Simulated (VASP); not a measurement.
# YAlNi (P-62m) in VASP: relaxation of cell and atoms with r2SCAN

Aim: the relaxation of cell and atoms of YAlNi with r2SCAN.

Everything below comes from runs of VASP 6.6.1. Logs are shortened: lines on timing, memory, paths and dates and some standing lists are left out, and cuts for length are marked.

### Step 1. The cell of the first run

It takes space group P-62m (No. 189, hexagonal). Conventional cell: a = 7.045 Å, b = 7.045 Å, c = 3.845 Å, α = 90.00°, β = 90.00°, γ = 120.00°. Y (site symmetry m2m) has 5 Ni at 2.86 to 2.94 Å and 6 Al at 3.13 to 3.19 Å and 6 Y at 3.67 to 3.85 Å within 3.9 Å. Al (site symmetry m2m) has 4 Ni at 2.53 to 2.77 Å and 2 Al at 2.84 Å and 6 Y at 3.13 to 3.19 Å within 3.3 Å. Ni (site symmetry -6) has 3 Al at 2.77 Å and 6 Y at 2.86 Å and 2 Ni at 3.84 to 3.85 Å within 3.9 Å. Within 3.3 Å of Ni (site symmetry -62m) lie 6 Al at 2.53 Å and 3 Y at 2.94 Å.

### Step 2. Relaxation of cell and atoms, r2SCAN

Input file POSCAR:

```
YAlNi
1.0
    7.0451000000      0.0000000000      0.0000000000
   -3.5225500000      6.1012360000      0.0000000000
    0.0000000000      0.0000000000      3.8450000000
Y Al Ni
3 3 3
Direct
    0.0000000000      0.5830395100      0.0000000000
    0.5830395100      0.0000000000      0.0000000000
    0.4169604900      0.4169604900      0.0000000000
    0.2325446600      0.0000000000      0.5000000000
    0.7674553400      0.7674553400      0.5000000000
    0.0000000000      0.2325446600      0.5000000000
    0.6666666700      0.3333333300      0.5000000000
    0.0000000000      0.0000000000      0.0000000000
    0.3333333300      0.6666666700      0.5000000000
```

Input file INCAR.step1:

```
SYSTEM = YAlNi
PREC = Accurate ; ENCUT = 600
ISMEAR = 0 ; SIGMA = 0.1
LREAL = .False. ; LASPH = .True.
NELM = 80 ; GGA = PE
ALGO = Normal ; EDIFF = 1E-4
LWAVE = .True. ; LCHARG = .False.
KPAR = 4
```

Input file INCAR.step2:

```
SYSTEM = YAlNi
PREC = Accurate ; ENCUT = 600
EDIFF = 1E-6 ; ISMEAR = 0
SIGMA = 0.1 ; LREAL = .False.
LASPH = .True. ; NELM = 80
ALGO = Normal ; ISIF = 3
LWAVE = .False. ; LCHARG = .False.
METAGGA = R2SCAN ; LMIXTAU = .True.
IBRION = 2 ; NSW = 80
EDIFFG = -0.005 ; ISTART = 1
KPAR = 4
```

Input file KPOINTS:

```
Automatic mesh
0
Gamma
  6 6 8
  0 0 0
```

Potentials or basis: VASP PAW PBE potentials, release 64 (Y_sv, Al, Ni).

Launch:

```console
> cat potpaw_PBE.64/Y_sv/POTCAR potpaw_PBE.64/Al/POTCAR potpaw_PBE.64/Ni/POTCAR > POTCAR
> cp INCAR.step1 INCAR
> mpirun -np 4 vasp_std > vasp.out
> cp INCAR.step2 INCAR
> mpirun -np 4 vasp_std > vasp.out
```

OUTCAR:

```text
SYSTEM = YAlNi
   PREC = Accurate
   ENCUT = 600
   EDIFF = 1E-6
   ISMEAR = 0
   LREAL = .False.
   LASPH = .True.
   NELM = 80
   ISIF = 3
   METAGGA = R2SCAN
   IBRION = 2
   NSW = 80
   EDIFFG = -0.005
   ISTART = 1

 ion  position               nearest neighbor table
   1  0.000  0.583  0.000-   9 2.86   9 2.86   7 2.86   7 2.86   8 2.94   6 3.13   6 3.13   5 3.19
                             5 3.19   4 3.19   4 3.19   3 3.67   3 3.67   2 3.67   2 3.67
   2  0.583  0.000  0.000-   7 2.86   7 2.86   9 2.86   9 2.86   8 2.94   4 3.13   4 3.13   5 3.19
                             6 3.19   5 3.19   6 3.19   3 3.67   1 3.67   3 3.67   1 3.67
   3  0.417  0.417  0.000-   7 2.86   7 2.86   9 2.86   9 2.86   8 2.94   5 3.13   5 3.13   6 3.19
                             6 3.19   4 3.19   4 3.19   1 3.67   1 3.67   2 3.67   2 3.67
   4  0.233  0.000  0.500-   8 2.53   8 2.53   9 2.77   7 2.77   5 2.84   6 2.84   2 3.13   2 3.13
                             1 3.19   3 3.19   3 3.19   1 3.19
   5  0.767  0.767  0.500-   8 2.53   8 2.53   9 2.77   7 2.77   4 2.84   6 2.84   3 3.13   3 3.13
                             1 3.19   1 3.19   2 3.19   2 3.19
   6  0.000  0.233  0.500-   8 2.53   8 2.53   7 2.77   9 2.77   4 2.84   5 2.84   1 3.13   1 3.13
                             3 3.19   3 3.19   2 3.19   2 3.19
   7  0.667  0.333  0.500-   6 2.77   4 2.77   5 2.77   3 2.86   3 2.86   1 2.86   1 2.86   2 2.86
                             2 2.86
   8  0.000  0.000  0.000-   4 2.53   4 2.53   6 2.53   5 2.53   5 2.53   6 2.53   2 2.94   1 2.94
                             3 2.94
   9  0.333  0.667  0.500-   5 2.77   4 2.77   6 2.77   1 2.86   1 2.86   3 2.86   3 2.86   2 2.86
                             2 2.86

  LATTYP: Found a hexagonal cell.
 ALAT       =     7.0451000000
 C/A-ratio  =     0.5457694000

  Lattice vectors:

 A1 = (   7.0451000000,   0.0000000000,   0.0000000000)
 A2 = (  -3.5225500000,   6.1012360000,   0.0000000000)
 A3 = (   0.0000000000,   0.0000000000,   3.8450000000)

Analysis of symmetry for initial positions (statically):
=====================================================================
 Subroutine PRICEL returns:
 Original cell was already a primitive cell.

 Routine SETGRP: Setting up the symmetry group for a
 hexagonal supercell.

 Subroutine GETGRP returns: Found 12 space group operations
 (whereof 12 operations were pure point group operations)
 out of a pool of 24 trial point group operations.

The static configuration has the point symmetry D_3h.

Analysis of symmetry for dynamics (positions and initial velocities):
=====================================================================
 Subroutine PRICEL returns:
 Original cell was already a primitive cell.

 Routine SETGRP: Setting up the symmetry group for a
 hexagonal supercell.

 Subroutine GETGRP returns: Found 12 space group operations
 (whereof 12 operations were pure point group operations)
 out of a pool of 24 trial point group operations.

[... 139 lines left out ...]
   METAGGA = R2SCAN    functional components
   LHFCALC =     F    Hartree Fock is set to
   AEXX    =    0.0000 exact exchange contribution
   IVDW    =     0    specifies the selected vdW correction
   LEPSILON=     F    determine dielectric tensor
   LRPA    =     F    only Hartree local field effects (RPA)
 conjugate gradient relaxation of ions
 non-spin polarized calculation
 Gauss-broadening in eV      SIGMA  =   0.10
  energy-cutoff  :      600.00
  volume of cell :      165.27
 maximum number of plane-waves:      5565
   NGX = 29   NGY = 29   NGZ = 15

--------------------------------------- Ionic step        1  -------------------------------------------

 number of electron      72.0000017 magnetization

 Free energy of the ion-electron system (eV)
  ---------------------------------------------------
  ext. energy  EPLUGINS =         0.00000000
  ---------------------------------------------------
  free energy    TOTEN  =      -122.35943427 eV

  energy without entropy =     -122.32747194  energy(sigma->0) =     -122.34345311

------------------------ aborting loop because EDIFF is reached ----------------------------------------

  FORCE on cell =-STRESS in cart. coord.  units (eV):
  Direction    XX          YY          ZZ          XY          YZ          ZX
  --------------------------------------------------------------------------------------
  -------------------------------------------------------------------------------------
  Total       -2.2643745     -2.2643748     -0.4422150      0.0000000      0.0000000     -0.0000000
  in kB      -21.9511614    -21.9511645     -4.2868937      0.0000000      0.0000000     -0.0000000
  external PRESSURE =     -16.0630732 kB  Pullay stress =       0.0000000 kB
[... 110 lines left out ...]
  FREE ENERGIE OF THE ION-ELECTRON SYSTEM (eV)
  ---------------------------------------------------
  free  energy   TOTEN  =      -122.3831587172 eV

  energy  without entropy=     -122.3537475777  energy(sigma->0) =     -122.36845315

[... ionic steps 4 to 10 ...]

--------------------------------------- Ionic step       11  -------------------------------------------

 number of electron      72.0000009 magnetization

------------------------ aborting loop because EDIFF is reached ----------------------------------------
[... 81 lines left out ...]
--------------------------------------- Ionic step       13  -------------------------------------------

 number of electron      72.0000009 magnetization

 Free energy of the ion-electron system (eV)
  ---------------------------------------------------
  ext. energy  EPLUGINS =         0.00000000
  ---------------------------------------------------
  free energy    TOTEN  =      -122.39332658 eV

  energy without entropy =     -122.36580829  energy(sigma->0) =     -122.37956743

 E-fermi :   6.0216     XC(G=0): -11.6118

 val. band max:        6.0094548300   @ k =   0.1667   0.1667   0.5000
 cond. band min:       6.0312919476   @ k =   0.3333   0.0000   0.1250
 fundamental gap:      0.0218371176
 Fermi energy:         6.0215929824

 k-point     1 :       0.0000    0.0000    0.0000
  band No.  band energies     occupation
      1     -37.5540      2.00000
      2     -37.5190      2.00000
      3     -37.5190      2.00000
      4     -17.2012      2.00000
      5     -17.0587      2.00000
      6     -17.0587      2.00000
[... 1093 lines left out ...]
     42       8.5642      0.00000
     43       8.7056      0.00000

 [... further k-points ...]
[... 5 lines left out ...]
  --------------------------------------------------------------------------------------
  -------------------------------------------------------------------------------------
  Total       -0.0141078     -0.0141078      0.0235166      0.0000000     -0.0000000      0.0000000
  in kB       -0.1392679     -0.1392679      0.2321488      0.0000000     -0.0000000      0.0000000
  external PRESSURE =      -0.0154623 kB  Pullay stress =       0.0000000 kB
[... 24 lines left out ...]
  FREE ENERGIE OF THE ION-ELECTRON SYSTEM (eV)
  ---------------------------------------------------
  free  energy   TOTEN  =      -122.3933265771 eV

  energy  without entropy=     -122.3658082894  energy(sigma->0) =     -122.37956743

 reached required accuracy - stopping structural energy minimisation
```

OUTCAR.step1:

```text
SYSTEM = YAlNi
   PREC = Accurate
   ENCUT = 600
   ISMEAR = 0
   LREAL = .False.
   LASPH = .True.
[... 1362 lines left out ...]
      3.52255      2.03375      1.92250        -0.000000     -0.000000     -0.000000
      0.00000      0.00000      0.00000        -0.000000     -0.000000     -0.000000
     -0.00000      4.06749      1.92250        -0.000000      0.000000     -0.000000
 -----------------------------------------------------------------------------------
    total drift:                                0.000004      0.000003     -0.000000

  FREE ENERGIE OF THE ION-ELECTRON SYSTEM (eV)
  ---------------------------------------------------
  free  energy   TOTEN  =       -52.4402488247 eV

  energy  without entropy=      -52.4060759713  energy(sigma->0) =      -52.42316240
```

OSZICAR.step1:

```text
N       E                     dE             d eps       ncg     rms          rms(c)
DAV:   1     0.637339525688E+03    0.63734E+03   -0.34266E+04  3010   0.193E+03
DAV:   2     0.121006436691E+02   -0.62524E+03   -0.61367E+03  3010   0.475E+02
DAV:   3    -0.503287974959E+02   -0.62429E+02   -0.60349E+02  4145   0.144E+02
DAV:   4    -0.566742459221E+02   -0.63454E+01   -0.62706E+01  5444   0.365E+01
DAV:   5    -0.568754142076E+02   -0.20117E+00   -0.20088E+00  4326   0.566E+00    0.616E+01
DAV:   6    -0.694499500809E+02   -0.12575E+02   -0.18665E+02  3770   0.129E+02    0.421E+01
DAV:   7    -0.534118900814E+02    0.16038E+02   -0.10542E+02  4091   0.974E+01    0.344E+01
DAV:   8    -0.524118973197E+02    0.99999E+00   -0.17945E+01  4172   0.308E+01    0.985E+00
DAV:   9    -0.526104027405E+02   -0.19851E+00   -0.25441E+00  5028   0.201E+01    0.843E+00
DAV:  10    -0.526430118929E+02   -0.32609E-01   -0.23796E+00  4683   0.242E+01    0.754E+00
DAV:  11    -0.526133090429E+02    0.29703E-01   -0.27155E+00  4280   0.171E+01    0.480E+00
DAV:  12    -0.524803583944E+02    0.13295E+00   -0.34539E-01  4580   0.519E+00    0.266E+00
DAV:  13    -0.524521928894E+02    0.28166E-01   -0.70639E-02  4373   0.171E+00    0.145E+00
DAV:  14    -0.524398445880E+02    0.12348E-01   -0.68236E-02  4645   0.223E+00    0.407E-01
DAV:  15    -0.524406169121E+02   -0.77232E-03   -0.11475E-02  4169   0.780E-01    0.340E-01
DAV:  16    -0.524402552665E+02    0.36165E-03   -0.11079E-03  3961   0.285E-01    0.163E-01
DAV:  17    -0.524402488247E+02    0.64418E-05   -0.80744E-05  1777   0.660E-02
   1 F= -.52440249E+02 E0= -.52423162E+02  d E =-.341729E-01
```

It took 45 min on 4 MPI ranks of Intel Xeon Platinum 8259CL at 2.50GHz (Skylake/Cascade Lake), shared host; peak memory 0.58 GiB.

Results:

```yaml
Free_energy: -122.3933 eV
Relaxed_volume: 18.03 Å³/atom
Relaxed_cell: a = 6.941 Å, b = 6.941 Å, c = 3.890 Å, α = 90.00°, β = 90.00°, γ = 120.00°
Space_group_after_relaxing_to_0.1_Å: P-62m (No. 189)
Energy_gained_by_relaxing: 3.8 meV/atom
Ionic_steps: 13
Pressure_after_relaxing: 0.0 GPa
Band_gap_on_the_k_mesh: zero (bands 36 and 37 overlap by 1.47 eV)
```

The path:
```
step  energy change (eV)  largest force (eV/Å)  pressure (GPa)  volume (Å³)
   1              0.0000                0.0901           -1.61       165.27
   2             -0.0220                0.0379            0.96       160.90
   3             -0.0237                0.0267            0.37       161.79
   4             -0.0310                0.0275            0.20       161.97
   5             -0.0335                0.0500            0.06       162.13
   6             -0.0339                0.0154           -0.05       162.30
   7             -0.0339                0.0052            0.00       162.35
   8             -0.0337                0.0148           -0.07       162.45
   9             -0.0339                0.0015           -0.17       162.37
  10             -0.0339                0.0043           -0.12       162.36
  11             -0.0338                0.0163            0.02       162.07
  12             -0.0339                0.0039            0.12       162.25
  13             -0.0339                0.0009            0.00       162.30
```

Final structure:
```xyz
9
Lattice="6.9409 0.0000 0.0000 -3.4704 6.0110 0.0000 0.0000 0.0000 3.8901" Properties=species:S:1:pos:R:3 pbc="T T T"
Y     4.9195    3.5010    0.0000
Y     4.0427    0.0000    0.0000
Y     1.4491    2.5099    0.0000
Al    1.6122    0.0000    1.9450
Al    2.6643    4.6147    1.9450
Al    6.1348    1.3962    1.9450
Ni    3.4704    2.0037    1.9450
Ni    0.0000    0.0000    0.0000
Ni    0.0000    4.0073    1.9450
```

Levels at points of the mesh, in eV from the Fermi level:
```tsv
k point	band 32	band 33	band 34	band 35	band 36	band 37	band 38	band 39	band 40	band 41
(0.00, 0.00, 0.00)	-1.39	-1.29	-1.29	0.69	0.90	1.20	1.30	1.30	2.16	2.16
(0.50, 0.00, 0.00)	-1.29	-0.59	0.05	0.18	0.20	0.43	1.09	1.17	1.46	1.54
(0.00, 0.00, 0.50)	-1.42	-1.35	-1.35	-0.47	-0.47	-0.28	-0.28	0.88	1.93	1.93
(0.50, 0.00, 0.50)	-1.48	-1.10	-0.90	-0.67	-0.63	-0.46	-0.28	0.11	1.84	2.04
```

Caveat: the PAW data sets were made with another functional, which shifts forces and pressure a little.
